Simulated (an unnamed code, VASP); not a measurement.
# ZrO2 (Cubic zirconia) in two plane-wave programs

One calculation is typed for both programs; each brings its own data sets. How far apart do they land? The cell is taken from a series of runs on this material, whose earlier steps may have relaxed, scaled, displaced or heated it; both programs get it as it stands.

Calculated with the unnamed code; plane waves, with VASP 6.6.1 beside it; LDA.

## (1) Starting point

It takes space group I4/mmm (No. 139, tetragonal). Conventional cell: a = 3.548 Å, b = 3.548 Å, c = 5.077 Å, α = 90.00°, β = 90.00°, γ = 90.00°. Nearest to O lie 4 Zr at 2.18 Å. Nearest to Zr lie 8 O at 2.18 Å. Farther neighbours and most contacts between anions are not listed.

Structure file:

```cif
data_structure
_symmetry_space_group_name_H-M 'I4/mmm'
_symmetry_Int_Tables_number 139
_cell_length_a 3.5483
_cell_length_b 3.5483
_cell_length_c 5.0767
_cell_angle_alpha 90.000
_cell_angle_beta 90.000
_cell_angle_gamma 90.000
_cell_volume 63.92
loop_
_atom_site_label
_atom_site_type_symbol
_atom_site_symmetry_multiplicity
_atom_site_Wyckoff_symbol
_atom_site_fract_x
_atom_site_fract_y
_atom_site_fract_z
_atom_site_occupancy
O1 O 4 d 0.00000 0.50000 0.25000 1
Zr1 Zr 2 a 0.00000 0.00000 0.00000 1
```

## (2) VASP: zone-centre phonons, LDA

Second derivatives magnify differences that forces hide, and they need a tight electronic threshold.

Lines of VASP's logs that name or quote its potential files are left out.

Contents of INCAR:

```
SYSTEM = ZrO2
PREC = Accurate
ENCUT = 600
EDIFF = 1E-08
NELM = 120
ISMEAR = 0
SIGMA = 0.01
LREAL = .FALSE.
ALGO = Normal
GGA = PW92
NBANDS = 18
LASPH = .TRUE.
LORBIT = 11
LWAVE = .FALSE.
LCHARG = .FALSE.
ISIF = 2
IBRION = 8
LEPSILON = .TRUE.
GGA_COMPAT = .FALSE.
EFERMI = MIDGAP
KPAR = 2
```

Contents of POSCAR:

```
ZrO2
1.0
    0.0000000000      2.5090587254      2.5383692400
    2.5090587254      0.0000000000      2.5383692400
    2.5090587254      2.5090587254      0.0000000000
O Zr
2 1
Direct
    0.2500000000      0.2500000000      0.2500000000
    0.7500000000      0.7500000000      0.7500000000
    0.0000000000      0.0000000000      0.0000000000
```

Contents of KPOINTS:

```
Automatic mesh
0
Gamma
8 8 8
0 0 0
```

PAW data sets: O and Zr_sv (LDA family, release 64).

On the command line:

```bash
> mpirun -np 2 vasp_std
```

Numbers of over 12 decimals in the logs are rounded to 6 here.

Output:

```text
[banner, memory and clock lines left out]
running    2 mpi-ranks, on    1 nodes
 distrk:  each k-point on    1 cores,    2 groups
 distr:  one band on    1 cores,    1 groups

 POSCAR found type information on POSCAR O Zr
 POSCAR found :  2 types and       3 ions
|                                                                             |
|               ----> ADVICE to this user running VASP <----                  |
|                                                                             |
|     You enforced a specific xc type in the INCAR file but a different       |
|     [... a line on the potential file left out ...]
|     I HOPE YOU KNOW WHAT YOU ARE DOING!                                     |
|                                                                             |

 LDA part: xc-table for (Slater(with rela. corr.)+PW92), standard interpolation
 POSCAR, INCAR and KPOINTS ok, starting setup
 FFT: planning ... GRIDC
 FFT: planning ... GRID_SOFT
 FFT: planning ... GRID
 WAVECAR not read
 entering main loop
       N       E                     dE             d eps       ncg     rms          rms(c)
DAV:   1     0.199648119127E+03    0.19965E+03   -0.15751E+04  2124   0.154E+03
DAV:   2    -0.272885059928E+02   -0.22694E+03   -0.22143E+03  2570   0.377E+02
DAV:   3    -0.371576570328E+02   -0.98692E+01   -0.98242E+01  2772   0.769E+01
DAV:   4    -0.375303651701E+02   -0.37271E+00   -0.37243E+00  3008   0.111E+01
DAV:   5    -0.375348743484E+02   -0.45092E-02   -0.45088E-02  2604   0.135E+00    0.261E+01
DAV:   6    -0.315442761419E+02    0.59906E+01   -0.24838E+01  2216   0.412E+01    0.958E+00
DAV:   7    -0.314468475069E+02    0.97429E-01   -0.13279E+00  2886   0.848E+00    0.749E+00
DAV:   8    -0.313848519747E+02    0.61996E-01   -0.23597E-01  2168   0.454E+00    0.108E+00
DAV:   9    -0.313806060582E+02    0.42459E-02   -0.28776E-02  2498   0.129E+00    0.472E-01
DAV:  10    -0.313806286298E+02   -0.22572E-04   -0.40352E-03  2244   0.645E-01    0.232E-01
DAV:  11    -0.313805677958E+02    0.60834E-04   -0.93270E-04  2152   0.299E-01    0.929E-02
DAV:  12    -0.313805325722E+02    0.35224E-04   -0.13373E-04  2240   0.103E-01    0.671E-03
DAV:  13    -0.313805326009E+02   -0.28655E-07   -0.28889E-06  2594   0.162E-02    0.437E-03
DAV:  14    -0.313805325163E+02    0.84569E-07   -0.35895E-07  2702   0.449E-03    0.434E-03
DAV:  15    -0.313805324949E+02    0.21383E-07   -0.59245E-08  2344   0.244E-03    0.503E-04
DAV:  16    -0.313805324942E+02    0.74397E-09   -0.46600E-09  1100   0.565E-04
   1 F= -.31380532E+02 E0= -.31380532E+02  d E =0.000000E+00
 Linear response reoptimize wavefunctions to high precision
DAV:   1    -0.313805324940E+02    0.14188E-09   -0.33585E-09  2216   0.374E-04
DAV:   2    -0.313805324940E+02    0.26830E-10   -0.10463E-10  1074   0.595E-05
 Linear response G [H, r] |phi>, progress :
  Direction:   1
       N       E                     dE             d eps       ncg     rms
RMM:   1    -0.902996542957E+02   -0.90300E+02    0.71621E+02  4689   0.160E+02
RMM:   2    -0.915110144052E+02   -0.12114E+01   -0.18968E+01  3793   0.293E+01
RMM:   3    -0.931549733214E+02   -0.16440E+01   -0.10727E+01  4710   0.996E+00
RMM:   4    -0.933516103661E+02   -0.19664E+00   -0.15017E+00  4956   0.396E+00
RMM:   5    -0.933958279666E+02   -0.44218E-01   -0.28096E-01  4998   0.148E+00
RMM:   6    -0.934032140246E+02   -0.73861E-02   -0.43962E-02  5003   0.608E-01
RMM:   7    -0.934043771159E+02   -0.11631E-02    0.23718E-02  4832   0.252E-01
RMM:   8    -0.934048221921E+02   -0.44508E-03    0.17037E-02  4840   0.122E-01
RMM:   9    -0.934048522965E+02   -0.30104E-04    0.22263E-02  4885   0.611E-02
RMM:  10    -0.934049012296E+02   -0.48933E-04    0.16005E-02  4850   0.328E-02
RMM:  11    -0.934048952454E+02    0.59843E-05    0.92880E-03  4823   0.177E-02
RMM:  12    -0.934048981715E+02   -0.29261E-05    0.74503E-03  4696   0.995E-03
RMM:  13    -0.934049031248E+02   -0.49533E-05    0.40719E-03  4553   0.568E-03
RMM:  14    -0.934049070457E+02   -0.39209E-05    0.33164E-03  4313   0.333E-03
RMM:  15    -0.934049091212E+02   -0.20755E-05    0.18035E-03  4019   0.201E-03
RMM:  16    -0.934049109238E+02   -0.18026E-05    0.15095E-03  3700   0.125E-03
RMM:  17    -0.934049115668E+02   -0.64304E-06    0.77429E-04  3432   0.810E-04
RMM:  18    -0.934049121332E+02   -0.56644E-06    0.67567E-04  3234   0.552E-04
RMM:  19    -0.934049123366E+02   -0.20341E-06    0.31473E-04  3048   0.402E-04
RMM:  20    -0.934049124875E+02   -0.15088E-06    0.28153E-04  2886   0.312E-04
RMM:  21    -0.934049125611E+02   -0.73580E-07    0.10858E-04  2745   0.261E-04
RMM:  22    -0.934049125960E+02   -0.34943E-07    0.10412E-04  2693   0.228E-04
RMM:  23    -0.934049127221E+02   -0.12604E-06    0.21702E-05  2613   0.208E-04
RMM:  24    -0.934049128597E+02   -0.13761E-06    0.25619E-05  2553   0.198E-04
[...]
RMM:  10    -0.448761589749E+00   -0.83501E-05   -0.52902E-05  4874   0.503E-03    0.577E-04
RMM:  11    -0.448768281520E+00   -0.66918E-05   -0.33649E-05  4724   0.269E-03    0.605E-05
RMM:  12    -0.448767542020E+00    0.73950E-06   -0.21090E-05  4606   0.138E-03    0.122E-04
RMM:  13    -0.448767661802E+00   -0.11978E-06   -0.13536E-05  4064   0.720E-04    0.141E-04
RMM:  14    -0.448767162849E+00    0.49895E-06   -0.81454E-06  3931   0.432E-04    0.330E-04
[...]
RMM:  13    -0.361681323500E+00   -0.88209E-07   -0.29839E-07 14456   0.157E-04    0.795E-06
RMM:  14    -0.361681322782E+00    0.71723E-09   -0.23951E-07 14141   0.832E-05    0.590E-06
RMM:  15    -0.361681337591E+00   -0.14808E-07   -0.10955E-07 14012   0.453E-05    0.319E-06
RMM:  16    -0.361681355345E+00   -0.17755E-07   -0.76688E-08 13538   0.263E-05    0.835E-07
RMM:  17    -0.361681352685E+00    0.26601E-08   -0.30776E-08 13668   0.148E-05    0.865E-07
 first order change of Fermi-energy  -0.86471E-04
 force on displaced ion       1 direction 1 : -11.479   0.000   0.000
 Born effective charge ion    1 direction 1 :  -2.858   0.000   0.000
 Linear response progress:
  Degree of freedom:   2/  4
       N       E                     dE             d eps       ncg     rms          rms(c)
RMM:   1    -0.371296494381E+00   -0.37130E+00    0.16979E-01  7667   0.355E+00
RMM:   2    -0.358212430362E+00    0.13084E-01   -0.11121E-02  6313   0.690E-01    0.213E-01
RMM:   3    -0.359649633835E+00   -0.14372E-02   -0.23760E-03  6757   0.258E-01    0.114E-01
RMM:   4    -0.361499499467E+00   -0.18499E-02   -0.89232E-04  6634   0.178E-01    0.230E-02
RMM:   5    -0.361604693676E+00   -0.10519E-03   -0.33375E-04  7833   0.629E-02    0.676E-03
RMM:   6    -0.361640329489E+00   -0.35636E-04   -0.42655E-05  8099   0.228E-02    0.423E-03
RMM:   7    -0.361621578357E+00    0.18751E-04   -0.91837E-06  7801   0.105E-02    0.120E-03
RMM:   8    -0.361634665361E+00   -0.13087E-04   -0.36708E-06  8003   0.482E-03    0.632E-04
RMM:   9    -0.361639793039E+00   -0.51277E-05   -0.17961E-06  8311   0.236E-03    0.169E-04
RMM:  10    -0.361639460145E+00    0.33289E-06   -0.22929E-06  8464   0.111E-03    0.770E-05
RMM:  11    -0.361638859256E+00    0.60089E-06   -0.89036E-07  8572   0.560E-04    0.471E-05
RMM:  12    -0.361639027931E+00   -0.16868E-06   -0.10082E-06  8414   0.282E-04    0.207E-05
RMM:  13    -0.361639131890E+00   -0.10396E-06   -0.23873E-07  8680   0.150E-04    0.898E-06
RMM:  14    -0.361639134595E+00   -0.27048E-08   -0.26832E-07  8574   0.795E-05    0.601E-06
RMM:  15    -0.361639155402E+00   -0.20808E-07   -0.84634E-08  8461   0.438E-05    0.249E-06
RMM:  16    -0.361639163390E+00   -0.79879E-08   -0.86940E-08  8145   0.248E-05    0.488E-07
 first order change of Fermi-energy   0.74702E-04
 force on displaced ion       1 direction 3 :  -0.000  -0.000 -10.835
 Born effective charge ion    1 direction 3 :   0.000   0.000  -2.897
 Linear response progress:
  Degree of freedom:   3/  4
       N       E                     dE             d eps       ncg     rms          rms(c)
RMM:   1    -0.710288961275E+00   -0.71029E+00    0.18315E+00  4239   0.122E+01
RMM:   2    -0.666350796076E+00    0.43938E-01   -0.98400E-02  5298   0.220E+00    0.205E-01
RMM:   3    -0.668213955719E+00   -0.18632E-02   -0.30418E-02  6178   0.643E-01    0.768E-02
RMM:   4    -0.669881131522E+00   -0.16672E-02   -0.90070E-03  7904   0.274E-01    0.445E-02
RMM:   5    -0.670202890817E+00   -0.32176E-03   -0.66604E-04  7836   0.975E-02    0.142E-02
RMM:   6    -0.670186141705E+00    0.16749E-04   -0.13706E-04  8099   0.428E-02    0.290E-03
RMM:   7    -0.670168652701E+00    0.17489E-04   -0.28177E-05  8230   0.191E-02    0.152E-03
RMM:   8    -0.670168105175E+00    0.54753E-06   -0.27487E-05  8252   0.938E-03    0.132E-03
RMM:   9    -0.670168879201E+00   -0.77403E-06   -0.30071E-05  8018   0.534E-03    0.405E-04
RMM:  10    -0.670169624460E+00   -0.74526E-06   -0.21739E-05  8362   0.310E-03    0.102E-04
RMM:  11    -0.670169317782E+00    0.30668E-06   -0.16115E-05  8752   0.191E-03    0.156E-04
RMM:  12    -0.670169746796E+00   -0.42901E-06   -0.11645E-05  8599   0.121E-03    0.153E-04
RMM:  13    -0.670168444776E+00    0.13020E-05   -0.92831E-06  8246   0.864E-04    0.206E-04
RMM:  14    -0.670170700333E+00   -0.22556E-05   -0.68447E-06  7760   0.726E-04    0.791E-05
[...]
RMM:  27    -0.670174433255E+00   -0.22584E-07   -0.24965E-07  6734   0.245E-05    0.470E-06
RMM:  28    -0.670174461420E+00   -0.28165E-07   -0.19332E-07  6358   0.199E-05    0.442E-06
RMM:  29    -0.670174401547E+00    0.59872E-07   -0.15176E-07  6225   0.171E-05    0.705E-06
RMM:  30    -0.670174486411E+00   -0.84864E-07   -0.11711E-07  6908   0.151E-05    0.438E-06
RMM:  31    -0.670174554438E+00   -0.68027E-07   -0.91988E-08  7211   0.127E-05    0.223E-06
RMM:  32    -0.670174597576E+00   -0.43138E-07   -0.70751E-08  6523   0.998E-06    0.971E-07
RMM:  33    -0.670174619731E+00   -0.22155E-07   -0.55040E-08  5372   0.793E-06    0.531E-07
RMM:  34    -0.670174618629E+00    0.11027E-08   -0.42858E-08  4030   0.634E-06    0.629E-07
 first order change of Fermi-energy   0.64967E-04
 force on displaced ion       3 direction 1 :  -5.913   0.000   0.000
 Born effective charge ion    3 direction 1 :   5.716   0.000   0.000
 Linear response progress:
  Degree of freedom:   4/  4
       N       E                     dE             d eps       ncg     rms          rms(c)
RMM:   1    -0.709527041463E+00   -0.70953E+00    0.18585E+00  2678   0.121E+01
RMM:   2    -0.665727152058E+00    0.43800E-01   -0.95745E-02  3280   0.215E+00    0.205E-01
RMM:   3    -0.667611281920E+00   -0.18841E-02   -0.30899E-02  3717   0.633E-01    0.769E-02
RMM:   4    -0.669302171080E+00   -0.16909E-02   -0.91838E-03  4741   0.270E-01    0.448E-02
RMM:   5    -0.669623907404E+00   -0.32174E-03   -0.67276E-04  4694   0.954E-02    0.136E-02
RMM:   6    -0.669601903520E+00    0.22004E-04   -0.13063E-04  4860   0.411E-02    0.281E-03
RMM:   7    -0.669584131233E+00    0.17772E-04   -0.26697E-05  4941   0.182E-02    0.152E-03
RMM:   8    -0.669583274605E+00    0.85663E-06   -0.78182E-06  4904   0.891E-03    0.115E-03
RMM:   9    -0.669584367280E+00   -0.10927E-05   -0.70726E-06  4798   0.503E-03    0.251E-04
RMM:  10    -0.669584631232E+00   -0.26395E-06   -0.92701E-06  5095   0.280E-03    0.634E-05
RMM:  11    -0.669584617428E+00    0.13804E-07   -0.67932E-06  5226   0.174E-03    0.983E-05
RMM:  12    -0.669584747385E+00   -0.12996E-06   -0.46199E-06  5155   0.109E-03    0.993E-05
RMM:  13    -0.669584326383E+00    0.42100E-06   -0.38624E-06  4867   0.776E-04    0.943E-05
RMM:  14    -0.669584337424E+00   -0.11040E-07   -0.25925E-06  5284   0.532E-04    0.109E-04
 first order change of Fermi-energy   0.15732E-04
 force on displaced ion       3 direction 3 :   0.000   0.000  -5.917
 Born effective charge ion    3 direction 3 :   0.000   0.000   5.793
 Born effective charges drift removed
 Linear response finished
```

[end of part 1 of 2]

[Lines on the potential files, build, host, timing and source positions are cut from VASP's logs without a mark.]

[Logs are printed without paths, hosts, clocks, repeated set-up lines and the standing remarks that a program may print on its own settings, such as how far it seeks lower states.]

[Hosts, paths, dates, database ids (printed as entryN), source tags and the programs' standing remarks are cut or masked in the printed files.]

[VASP runs that did not converge can be left out without a line of their own.]
